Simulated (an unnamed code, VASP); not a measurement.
**Cross-check of VN between VASP and the unnamed code**

One calculation is typed for both programs; each brings its own data sets. How far apart do they land? The cell is taken from a series of runs on this material, whose earlier steps may have relaxed, scaled, displaced or heated it; both programs get it as it stands.

Main program and level: unnamed code; plane waves, with VASP 6.6.1 beside it; PBE with D4.

## (1) The structure

It takes space group Fm-3m (No. 225, cubic). The conventional cell has a = 4.133 Å, b = 4.133 Å, c = 4.133 Å, α = 90.00°, β = 90.00°, γ = 90.00°. V has 6 N at 2.07 Å nearest. Nearest to N lie 6 V at 2.07 Å. Farther neighbours and most contacts between anions are not listed.

Structure file:

```xyz
2
Lattice="0.0000 2.0664 2.0664 2.0664 0.0000 2.0664 2.0664 2.0664 0.0000" Properties=species:S:1:pos:R:3 pbc="T T T"
V     2.0664    2.0664    2.0664
N     0.0000    0.0000    0.0000
```

## (2) VASP: relaxation of cell and atoms, PBE with D4

The relaxed volume is the usual yardstick between codes: in a stiff, nearly cubic crystal its relative difference is about their pressure difference at one cell divided by the bulk modulus.

Lines of VASP's logs that name or quote its potential files are left out.

Contents of INCAR:

```
ALGO = Normal
EDIFF = 1E-6
EDIFFG = -0.01
ENCUT = 600
GGA = PE
IBRION = 2
ISIF = 3
ISMEAR = -1
ISPIN = 2
IVDW = 13
LASPH = True
LCHARG = False
LMAXMIX = 4
LORBIT = 11
LREAL = False
LWAVE = False
MAGMOM = 2 0
NELM = 150
NSW = 80
PREC = Accurate
SIGMA = 0.05
```

Contents of POSCAR:

```
VN
1.0
    0.0000000000      2.0664000000      2.0664000000
    2.0664000000      0.0000000000      2.0664000000
    2.0664000000      2.0664000000      0.0000000000
V N
1 1
Direct
    0.5000000000      0.5000000000      0.5000000000
    0.0000000000      0.0000000000      0.0000000000
```

Contents of KPOINTS:

```
k-points
0
Gamma
  11 11 11
```

Potentials, in the order of the species: V_sv and N (PBE family, release 64).

On the command line:

```sh
mpirun -np 1 vasp_std > vasp.out
```

Numbers of over 12 decimals in the logs are rounded to 6 here.

What it wrote:

```text
[banner, memory and clock lines left out]
POSCAR found type information on POSCAR V N
 POSCAR found :  2 types and       2 ions
 LDA part: xc-table for (Slater+PW92), standard interpolation
 POSCAR, INCAR and KPOINTS ok, starting setup
 FFT: planning ... GRIDC
 FFT: planning ... GRID_SOFT
 FFT: planning ... GRID
 WAVECAR not read
 entering main loop
N       E                     dE             d eps       ncg     rms          rms(c)
DAV:   1     0.178988120340E+03    0.17899E+03   -0.12270E+04  3136   0.166E+03
DAV:   2    -0.165877777061E+02   -0.19558E+03   -0.18869E+03  3450   0.449E+02
DAV:   3    -0.240396943060E+02   -0.74519E+01   -0.73297E+01  3642   0.935E+01
DAV:   4    -0.241185436557E+02   -0.78849E-01   -0.78730E-01  3406   0.942E+00
DAV:   5    -0.241190718998E+02   -0.52824E-03   -0.52816E-03  3514   0.817E-01    0.304E+01
DAV:   6    -0.202987158652E+02    0.38204E+01   -0.25347E+01  4182   0.671E+01    0.976E+00
DAV:   7    -0.194573501913E+02    0.84137E+00   -0.71160E+00  3662   0.334E+01    0.970E+00
DAV:   8    -0.193083980086E+02    0.14895E+00   -0.57752E-01  3256   0.109E+01    0.224E+00
DAV:   9    -0.193108043725E+02   -0.24064E-02   -0.30428E-02  3376   0.209E+00    0.780E-01
DAV:  10    -0.193083260493E+02    0.24783E-02   -0.72023E-03  3504   0.116E+00    0.325E-01
DAV:  11    -0.193078847958E+02    0.44125E-03   -0.97613E-04  3504   0.394E-01    0.205E-01
DAV:  12    -0.193077502312E+02    0.13456E-03   -0.75936E-04  3172   0.373E-01    0.497E-02
DAV:  13    -0.193077602892E+02   -0.10058E-04   -0.35530E-05  3382   0.608E-02    0.394E-02
DAV:  14    -0.193077666974E+02   -0.64082E-05   -0.82413E-06  3388   0.294E-02    0.171E-02
DAV:  15    -0.193077708330E+02   -0.41355E-05   -0.38479E-06  3168   0.215E-02    0.809E-03
DAV:  16    -0.193077718149E+02   -0.98196E-06   -0.12845E-06  1910   0.119E-02
   1 F= -.20040884E+02 E0= -.20033306E+02  d E =-.200409E+02  mag=     0.0012
[...]
2 F= -.20012329E+02 E0= -.20005753E+02  d E =0.285556E-01  mag=    -0.0000
[...]
3 F= -.20061004E+02 E0= -.20053844E+02  d E =-.201199E-01  mag=    -0.0000
       N       E                     dE             d eps       ncg     rms          rms(c)
DAV:   1    -0.192978235557E+02    0.70124E-03   -0.51321E-03  3136   0.109E+00    0.198E-01
DAV:   2    -0.192976576485E+02    0.16591E-03   -0.10873E-03  3148   0.502E-01    0.604E-02
DAV:   3    -0.192975953908E+02    0.62258E-04   -0.16829E-04  4152   0.167E-01    0.292E-02
DAV:   4    -0.192975886681E+02    0.67227E-05   -0.33655E-05  3340   0.754E-02    0.120E-02
DAV:   5    -0.192975889280E+02   -0.25993E-06   -0.16947E-06  2400   0.176E-02
   4 F= -.20061027E+02 E0= -.20053879E+02  d E =-.201427E-01  mag=    -0.0000
[... lines that VASP prints between these steps are left out, but for these:]
 ZBRENT: interpolating
 reached required accuracy - stopping structural energy minimisation
```

OUTCAR, selected parts (step 2):

```text
 ion  position               nearest neighbor table
   1  0.500  0.500  0.500-   2 2.07   2 2.07   2 2.07   2 2.07   2 2.07   2 2.07
   2  0.000  0.000  0.000-   1 2.07   1 2.07   1 2.07   1 2.07   1 2.07   1 2.07

The overall configuration has the point symmetry O_h .

----------------------------------------------------------------------------------------

  volume of cell :      17.6471

  direct lattice vectors                    reciprocal lattice vectors
     0.000000000  2.066400000  2.066400000    -0.241966705  0.241966705  0.241966705
     2.066400000  0.000000000  2.066400000     0.241966705 -0.241966705  0.241966705
     2.066400000  2.066400000  0.000000000     0.241966705  0.241966705 -0.241966705

 Following reciprocal coordinates:
            Coordinates               Weight
  0.000000  0.000000  0.000000      1.000000
  0.090909  0.000000  0.000000      8.000000
  0.181818  0.000000  0.000000      8.000000
  0.272727  0.000000  0.000000      8.000000
  0.363636  0.000000  0.000000      8.000000
  0.454545  0.000000  0.000000      8.000000
  0.090909  0.090909  0.000000      6.000000
  0.181818  0.090909  0.000000     24.000000
  0.272727  0.090909  0.000000     24.000000
  0.363636  0.090909  0.000000     24.000000
  0.454545  0.090909  0.000000     24.000000
 -0.454545  0.090909  0.000000     24.000000
 -0.363636  0.090909  0.000000     24.000000
 -0.272727  0.090909  0.000000     24.000000
 -0.181818  0.090909  0.000000     24.000000
 -0.090909  0.090909  0.000000     12.000000
[...]
1     -52.9626      1.00000
      2     -27.1941      1.00000
      3     -26.7484      1.00000
      4     -26.7241      1.00000
      5      -3.0239      1.00000
      6       3.4803      1.00000
      7       6.1334      1.00000
      8       6.1884      1.00000
      9      12.8843      0.00005
     10      12.9682      0.00001
     11      13.8242      0.00000
     12      16.9973      0.00000
     13      17.4404      0.00000
     14      19.5072      0.00000

 k-point    13 :      -0.3636    0.0909    0.0000
  band No.  band energies     occupation
      1     -52.9711      1.00000
      2     -27.1423      1.00000
      3     -26.7504      1.00000
      4     -26.7106      1.00000
      5      -3.3848      1.00000
      6       4.0161      1.00000
      7       6.2925      1.00000
      8       6.4435      1.00000
      9      12.5538      0.03643
     10      12.7806      0.00041
     11      13.5599      0.00000
     12      16.2991      0.00000
     13      17.4281      0.00000
     14      19.9863      0.00000

 k-point    14 :      -0.2727    0.0909    0.0000
  band No.  band energies     occupation
      1     -52.9895      1.00000
      2     -27.0288      1.00000
      3     -26.7411      1.00000
      4     -26.6936      1.00000
      5      -4.0740      1.00000
      6       5.1490      1.00000
      7       6.7140      1.00000
      8       7.0599      1.00000
      9      11.9649      0.99980
     10      12.3649      0.62341
     11      13.0764      0.00000
     12      15.1908      0.00000
     13      16.7408      0.00000
     14      20.7039      0.00000

 k-point    15 :      -0.1818    0.0909    0.0000
  band No.  band energies     occupation
      1     -53.0121      1.00000
      2     -26.8888      1.00000
      3     -26.7222      1.00000
      4     -26.6785      1.00000
      5      -4.7934      1.00000
      6       6.5564      1.00000
      7       7.4237      1.00000
      8       7.9160      1.00000
      9      11.4020      1.00000
     10      11.9960      0.99962
     11      12.4630      0.18876
     12      13.9169      0.00000
     13      15.5626      0.00000
     14      20.5586      0.00000

 [... further k-points ...]

------------------------ aborting loop because EDIFF is reached ----------------------------------------

  DFT-D4 for vdW energy calculation

  Edisp (eV):   -0.76344

  FORCE on cell =-STRESS in cart. coord.  units (eV):
  Direction    XX          YY          ZZ          XY          YZ          ZX
  --------------------------------------------------------------------------------------
  augment    74.93588    74.93588    74.93588    -0.00000    -0.00000    -0.00000
  -------------------------------------------------------------------------------------
  Total      -0.00824    -0.00824    -0.00824    -0.00000    -0.00000     0.00000
  in kB      -0.77527    -0.77527    -0.77527    -0.00000    -0.00000     0.00000
  external pressure =       -0.78 kB  Pullay stress =        0.00 kB

 VOLUME and BASIS-vectors are now :
 -----------------------------------------------------------------------------
  energy-cutoff  :      600.00
  volume of cell :       17.03
      direct lattice vectors                 reciprocal lattice vectors
     0.000000000  2.042042826  2.042042826    -0.244852847  0.244852847  0.244852847
     2.042042826  0.000000000  2.042042826     0.244852847 -0.244852847  0.244852847
     2.042042826  2.042042826  0.000000000     0.244852847  0.244852847 -0.244852847

 POSITION                                       TOTAL-FORCE (eV/Angst)
 -----------------------------------------------------------------------------------
      2.04204      2.04204      2.04204        -0.000000     -0.000000      0.000000
      0.00000      0.00000      0.00000         0.000000      0.000000     -0.000000
 -----------------------------------------------------------------------------------
    total drift:                                0.000000     -0.000000      0.000000

  FREE ENERGIE OF THE ION-ELECTRON SYSTEM (eV)
  ---------------------------------------------------
  free  energy   TOTEN  =       -20.0610268785 eV

  energy  without entropy=      -20.0467306001  energy(sigma->0) =      -20.05387874

 reached required accuracy - stopping structural energy minimisation

 total charge
# of ion       s       p       d       tot
------------------------------------------
    1        2.246   6.295   3.188  11.729
    2        1.245   2.522   0.000   3.767
--------------------------------------------------
tot          3.491   8.817   3.188  15.496

 magnetization (x)
# of ion       s       p       d       tot
------------------------------------------
    1        0.000   0.000  -0.000  -0.000
    2       -0.000  -0.000   0.000  -0.000
--------------------------------------------------
tot         -0.000  -0.000  -0.000  -0.000

[... 9 further parts left out ...]
```

CONTCAR:

```
VN
   1.00000000000000
     0.0000000000000000    2.0420428259137986    2.0420428259137986
     2.0420428259137986    0.0000000000000000    2.0420428259137986
     2.0420428259137986    2.0420428259137986    0.0000000000000000
  V               N
     1     1
Direct
     0.5000000000000000    0.5000000000000000    0.5000000000000000
     0.0000000000000000    0.0000000000000000    0.0000000000000000
```

The moments of VASP's start collapse, so its state is non-magnetic.

(Part 1 of 2 ends here.)

[Lines on the potential files, build, host, timing and source positions are cut from VASP's logs without a mark.]

[Logs are printed without paths, hosts, clocks, repeated set-up lines and the standing remarks that a program may print on its own settings, such as how far it seeks lower states.]

[Hosts, paths, dates, database ids (printed as entryN), source tags and the programs' standing remarks are cut or masked in the printed files.]

[VASP runs that did not converge can be left out without a line of their own.]
